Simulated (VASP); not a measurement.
# SnAu (P6_3/mmc) in VASP: further runs

SnAu is run at these levels: r2SCAN; tasks: single point.

Program: VASP 6.6.1. These are calculated values, not measurements. Logs are shortened: lines on timing, memory, paths and dates and some standing lists are left out, and cuts for length are marked.

## (1) The cell of the first run

It takes space group P6_3/mmc (No. 194, hexagonal). Conventional cell: a = 4.269 Å, b = 4.269 Å, c = 5.478 Å, α = 90.00°, β = 90.00°, γ = 120.00°. Within 3.7 Å of Sn (site symmetry -6m2) lie 6 Au at 2.82 Å and 6 Sn at 3.68 Å. Within 3.6 Å of Au (site symmetry -3m) lie 2 Au at 2.74 Å and 6 Sn at 2.82 Å.

## (2) Single point, r2SCAN

Input file POSCAR:

```
SnAu
1.0
    4.2685235975      0.0000000000      0.0000000000
   -2.1342617988      3.6966498721      0.0000000000
    0.0000000000      0.0000000000      5.4778697600
Sn Au
2 2
Direct
    0.3333333333      0.6666666667      0.2500000000
    0.6666666667      0.3333333333      0.7500000000
    0.0000000000      0.0000000000      0.0000000000
    0.0000000000      0.0000000000      0.5000000000
```

Input file INCAR.step1:

```
SYSTEM = SnAu
ALGO = Normal ; EDIFF = 1E-4
ENCUT = 520 ; GGA = PE
ISMEAR = -1 ; LASPH = .True.
LCHARG = .False. ; LREAL = .False.
LWAVE = .True. ; NBANDS = 33
NELM = 100 ; PREC = Accurate
SIGMA = 0.1
```

Input file INCAR.step2:

```
SYSTEM = SnAu
ALGO = Normal ; EDIFF = 1E-7
ENCUT = 520 ; ISIF = 2
ISMEAR = -1 ; ISTART = 1
LASPH = .True. ; LCHARG = .True.
LELF = .True. ; LMIXTAU = .True.
LREAL = .False. ; LVHAR = .True.
LWAVE = .False. ; METAGGA = R2SCAN
NBANDS = 33 ; NELM = 100
PREC = Accurate ; SIGMA = 0.1
```

Input file KPOINTS:

```
k-points
0
Gamma
  9 9 6
  0 0 0
```

Potentials or basis: VASP PAW PBE potentials, release 64 (Sn_d, Au).

Launch:

```
cat potpaw_PBE.64/Sn_d/POTCAR potpaw_PBE.64/Au/POTCAR > POTCAR
cp INCAR.step1 INCAR
mpirun -np 1 vasp_std > vasp.out
cp INCAR.step2 INCAR
mpirun -np 1 vasp_std > vasp.out
```

OUTCAR:

```text
SYSTEM = SnAu
   EDIFF = 1E-7
   ENCUT = 520
   ISIF = 2
   ISMEAR = -1
   ISTART = 1
   LASPH = .True.
   LREAL = .False.
   METAGGA = R2SCAN
   NELM = 100
   PREC = Accurate

 ion  position               nearest neighbor table
   1  0.333  0.667  0.250-   3 2.82   4 2.82   3 2.82   4 2.82   3 2.82   4 2.82   2 3.68   2 3.68
                             2 3.68   2 3.68   2 3.68   2 3.68
   2  0.667  0.333  0.750-   3 2.82   4 2.82   3 2.82   4 2.82   3 2.82   4 2.82   1 3.68   1 3.68
                             1 3.68   1 3.68   1 3.68   1 3.68
   3  0.000  0.000  0.000-   4 2.74   4 2.74   1 2.82   2 2.82   2 2.82   1 2.82   2 2.82   1 2.82

   4  0.000  0.000  0.500-   3 2.74   3 2.74   1 2.82   2 2.82   2 2.82   1 2.82   2 2.82   1 2.82

  LATTYP: Found a hexagonal cell.
 ALAT       =     4.2685235975
 C/A-ratio  =     1.2833172020

  Lattice vectors:

 A1 = (   4.2685235975,   0.0000000000,   0.0000000000)
 A2 = (  -2.1342617988,   3.6966498721,   0.0000000000)
 A3 = (   0.0000000000,   0.0000000000,   5.4778697600)

Analysis of symmetry for initial positions (statically):
=====================================================================
 Subroutine PRICEL returns:
 Original cell was already a primitive cell.

 Routine SETGRP: Setting up the symmetry group for a
 hexagonal supercell.

 Subroutine GETGRP returns: Found 24 space group operations
 (whereof 12 operations were pure point group operations)
 out of a pool of 24 trial point group operations.

The static configuration has the point symmetry D_3d.
 The point group associated with its full space group is D_6h.

Analysis of symmetry for dynamics (positions and initial velocities):
=====================================================================
 Subroutine PRICEL returns:
 Original cell was already a primitive cell.

 Routine SETGRP: Setting up the symmetry group for a
 hexagonal supercell.

 Subroutine GETGRP returns: Found 24 space group operations
 (whereof 12 operations were pure point group operations)
 out of a pool of 24 trial point group operations.

The dynamic configuration has the point symmetry D_3d.
 The point group associated with its full space group is D_6h.

 Subroutine INISYM returns: Found 24 space group operations
 (whereof 12 operations are pure point group operations),
 and found     1 'primitive' translations

----------------------------------------------------------------------------------------

                                     Primitive cell

  volume of cell :      86.4366

  direct lattice vectors                    reciprocal lattice vectors
     4.268523597  0.000000000  0.000000000     0.234273040  0.135257603  0.000000000
    -2.134261799  3.696649872  0.000000000     0.000000000  0.270515206  0.000000000
     0.000000000  0.000000000  5.477869760     0.000000000  0.000000000  0.182552716

  length of vectors
     4.268523597  4.268523598  5.477869760     0.270515206  0.270515206  0.182552716

  position of ions in fractional coordinates (direct lattice)
     0.333333333  0.666666667  0.250000000
     0.666666667  0.333333333  0.750000000
     0.000000000  0.000000000  0.000000000
     0.000000000  0.000000000  0.500000000

  ion indices of the primitive-cell ions
   primitive index   ion index
                 1           1
                 2           2
                 3           3
                 4           4

----------------------------------------------------------------------------------------

 KPOINTS: k-points

Automatic generation of k-mesh.
 Grid dimensions read from file:
 generate k-points for:    9    9    6

 Generating k-lattice:

  Cartesian coordinates                     Fractional coordinates (reciprocal lattice)
     0.026030338  0.015028623  0.000000000     0.111111111  0.000000000  0.000000000
     0.000000000  0.030057245  0.000000000     0.000000000  0.111111111  0.000000000
     0.000000000  0.000000000  0.030425453     0.000000000  0.000000000  0.166666667

  Length of vectors
     0.030057245  0.030057245  0.030425453

  Shift w.r.t. Gamma in fractional coordinates (k-lattice)
     0.000000000  0.000000000  0.000000000

 Subroutine IBZKPT returns following result:
 ===========================================

 Found     48 irreducible k-points:

 Following reciprocal coordinates:
            Coordinates               Weight
  0.000000  0.000000  0.000000      1.000000
  0.111111 -0.000000  0.000000      6.000000
  0.222222 -0.000000  0.000000      6.000000
  0.333333  0.000000  0.000000      6.000000
  0.444444 -0.000000  0.000000      6.000000
  0.111111  0.111111  0.000000      6.000000
[... 16 lines left out ...]
  0.333333  0.222222  0.166667     24.000000
  0.333333  0.333333  0.166667      4.000000
 [... further k-points ...]
   k-points           NKPTS =     48   k-points in BZ     NKDIM =     48   number of bands    NBANDS=     33
   number of dos      NEDOS =    301   number of ions     NIONS =      4
   total plane-waves  NPLWV =  43008
   dimension x,y,z NGX =    32 NGY =   32 NGZ =   42
   dimension x,y,z NGXF=    64 NGYF=   64 NGZF=   84
   ions per type =               2   2
   NGX,Y,Z   is equivalent  to a cutoff of  12.46, 12.46, 12.75 a.u.
   NGXF,Y,Z  is equivalent  to a cutoff of  24.93, 24.93, 25.49 a.u.
 SYSTEM =  SnAu
   PREC   = accura    normal or accurate (medium, high low for compatibility)
   ISTART =      1    job   : 0-new  1-cont  2-samecut
   ICHARG =      0    charge: 1-file 2-atom 10-const
   ISPIN  =      1    spin polarized calculation?
   LNONCOLLINEAR =      F non collinear calculations
   LSORBIT =      F    spin-orbit coupling
   LASPH  =      T    aspherical Exc in radial PAW
   ENCUT  =  520.0 eV  38.22 Ry    6.18 a.u.   7.94  7.94 10.19*2*pi/ulx,y,z
   NELM   =    100;   NELMIN=  2; NELMDL=  0     # of ELM steps
   EDIFF  = 0.1E-06   stopping-criterion for ELM
   LREAL  =      F    real-space projection
   EDIFFG = 0.1E-05   stopping-criterion for IOM
   NSW    =      0    number of steps for IOM
   IBRION =     -1    ionic relax: 0-MD 1-quasi-New 2-CG
   NFREE  =      0    steps in history (QN), initial steepest desc. (CG)
   ISIF   =      2    stress and relaxation
   ISYM   =      2    0-nonsym 1-usesym 2-fastsym
   POTIM  = 0.5000    time-step for ionic-motion
   TEBEG  =    0.0;   TEEND  =   0.0 temperature during run
   PSTRESS=    0.0 pullay stress
   NELECT =      50.0000    total number of electrons
   NUPDOWN=      -1.0000    fix difference up-down
   EMIN   =  10.00;   EMAX   =-10.00  energy-range for DOS
   EFERMI =   0.00;   METHOD = LEGACY
   ISMEAR =    -1;   SIGMA  =   0.10  broadening in eV -4-tet -1-fermi 0-gaus
   EFERMI_NEDOS =   21; number of points for ismear=-14 and -15
   IALGO  =     38    algorithm
   IMIX   =      4    mixing-type and parameters
     AMIX     =   0.40;   BMIX     =  1.00
     AMIX_MAG =   1.60;   BMIX_MAG =  1.00
  volume/ion in A,a.u.               =      21.61       145.83
  Fermi-wavevector in a.u.,A,eV,Ry     =   1.364056  2.577692 25.315671  1.860649
  Thomas-Fermi vector in A             =   2.490405
   LORBIT       =      0    0 simple, 1 ext, 2 COOP (PROOUT), +10 PAW based schemes
   METAGGA = R2SCAN    functional components
   LHFCALC =     F    Hartree Fock is set to
   AEXX    =    0.0000 exact exchange contribution
   IVDW    =     0    specifies the selected vdW correction
   LEPSILON=     F    determine dielectric tensor
   LRPA    =     F    only Hartree local field effects (RPA)
 non-spin polarized calculation
  energy-cutoff  :      520.00
  volume of cell :       86.44
 maximum number of plane-waves:      2358
 NGX is ok and might be reduce to    32
   NGX = 15   NGY = 15   NGZ = 21

 number of electron      49.9999989 magnetization

 Free energy of the ion-electron system (eV)
  ---------------------------------------------------
  ext. energy  EPLUGINS =         0.00000000
  ---------------------------------------------------
  free energy    TOTEN  =      -151.13690365 eV

  energy without entropy =     -151.10448077  energy(sigma->0) =     -151.12069221

 E-fermi :   9.0933     XC(G=0): -12.2095

 val. band max:        9.0748264634   @ k =   0.2222   0.1111   0.5000
 cond. band min:       9.2300239269   @ k =   0.3333   0.2222   0.1667
 fundamental gap:      0.1551974635
 Fermi energy:         9.0932732382

 k-point     1 :       0.0000    0.0000    0.0000
  band No.  band energies     occupation
      1     -13.3627      2.00000
      2     -13.3627      2.00000
      3     -13.3335      2.00000
      4     -13.3334      2.00000
      5     -13.3240      2.00000
      6     -13.3239      2.00000
[... 25 lines left out ...]
     32      15.3844      0.00000
     33      16.8508      0.00000

 k-point     2 :       0.1111   -0.0000    0.0000
  band No.  band energies     occupation
      1     -13.3622      2.00000
      2     -13.3593      2.00000
      3     -13.3339      2.00000
      4     -13.3310      2.00000
      5     -13.3274      2.00000
      6     -13.3224      2.00000
[... 25 lines left out ...]
     32      15.4844      0.00000
     33      15.7912      0.00000

 k-point     3 :       0.2222   -0.0000    0.0000
  band No.  band energies     occupation
      1     -13.3612      2.00000
      2     -13.3531      2.00000
      3     -13.3397      2.00000
      4     -13.3284      2.00000
      5     -13.3247      2.00000
      6     -13.3182      2.00000
[... 25 lines left out ...]
     32      15.6210      0.00000
     33      16.2946      0.00000

 k-point     4 :       0.3333    0.0000    0.0000
  band No.  band energies     occupation
      1     -13.3599      2.00000
      2     -13.3529      2.00000
      3     -13.3492      2.00000
      4     -13.3231      2.00000
      5     -13.3174      2.00000
      6     -13.3135      2.00000
[... 673 lines left out ...]
     32      16.8128      0.00000
     33      17.2311      0.00000

 k-point    23 :       0.3333    0.2222    0.1667
  band No.  band energies     occupation
      1     -13.3731      2.00000
      2     -13.3410      2.00000
      3     -13.3350      2.00000
      4     -13.3290      2.00000
      5     -13.3203      2.00000
      6     -13.3144      2.00000
[... 25 lines left out ...]
     32      17.2115      0.00000
     33      18.7950      0.00000

 k-point    24 :       0.3333    0.3333    0.1667
  band No.  band energies     occupation
      1     -13.3764      2.00000
      2     -13.3344      2.00000
      3     -13.3307      2.00000
      4     -13.3307      2.00000
      5     -13.3212      2.00000
      6     -13.3212      2.00000
[... 25 lines left out ...]
     32      17.5733      0.00000
     33      18.3183      0.00000

 [... further k-points ...]

------------------------ aborting loop because EDIFF is reached ----------------------------------------

  FORCE on cell =-STRESS in cart. coord.  units (eV):
  Direction    XX          YY          ZZ          XY          YZ          ZX
  --------------------------------------------------------------------------------------
  -------------------------------------------------------------------------------------
  Total        3.3517707      3.3517707      3.7724395     -0.0000000      0.0000000     -0.0000000
  in kB       62.1279717     62.1279717     69.9254322     -0.0000000      0.0000000     -0.0000000
  external PRESSURE =      64.7271252 kB  Pullay stress =       0.0000000 kB

 VOLUME and BASIS-vectors are now :
 -----------------------------------------------------------------------------
  energy-cutoff  :      520.00
  volume of cell :       86.44
      direct lattice vectors                 reciprocal lattice vectors
     4.268523597  0.000000000  0.000000000     0.234273040  0.135257603  0.000000000
    -2.134261799  3.696649872  0.000000000     0.000000000  0.270515206  0.000000000
     0.000000000  0.000000000  5.477869760     0.000000000  0.000000000  0.182552716

 POSITION                                       TOTAL-FORCE (eV/Angst)
 -----------------------------------------------------------------------------------
     -0.00000      2.46443      1.36947         0.000000      0.000000      0.000000
      2.13426      1.23222      4.10840        -0.000000     -0.000000      0.000000
      0.00000      0.00000      0.00000        -0.000000      0.000000      0.000000
      0.00000      0.00000      2.73893        -0.000000      0.000000      0.000000
 -----------------------------------------------------------------------------------
    total drift:                               -0.000000      0.000000      0.000000

  FREE ENERGIE OF THE ION-ELECTRON SYSTEM (eV)
  ---------------------------------------------------
  free  energy   TOTEN  =      -151.1369036491 eV

  energy  without entropy=     -151.1044807750  energy(sigma->0) =     -151.12069221
```

Run time: 13 min. Hardware: 1 thread of Oxide Virtual Turin-like, shared host; peak memory 0.25 GiB.

Results:

| Property | Result |
| --- | --- |
| Free energy | -151.1369 eV |
| Pressure | 6.5 GPa |
| Band gap on the k mesh | zero (bands 25 and 26 overlap by 5.28 eV) |

Levels at points of the mesh, in eV from the Fermi level:
```tsv
k point	band 22	band 23	band 24	band 25	band 26	band 27	band 28	band 29
(0.00, 0.00, 0.00)	-4.20	-1.02	0.85	0.85	3.24	3.62	3.62	3.64
(0.00, 0.00, 0.50)	-5.37	0.30	0.30	2.74	2.74	2.74	2.74	5.19
```

Caveat: the cell stands under pressure; the PAW data sets were made with another functional, which shifts forces and pressure a little; spin-orbit coupling is left out, which moves the levels of the heavy elements.

[end of part 1 of 2]

The gap in the log of VASP goes by the Fermi energy; the results here count the filled bands.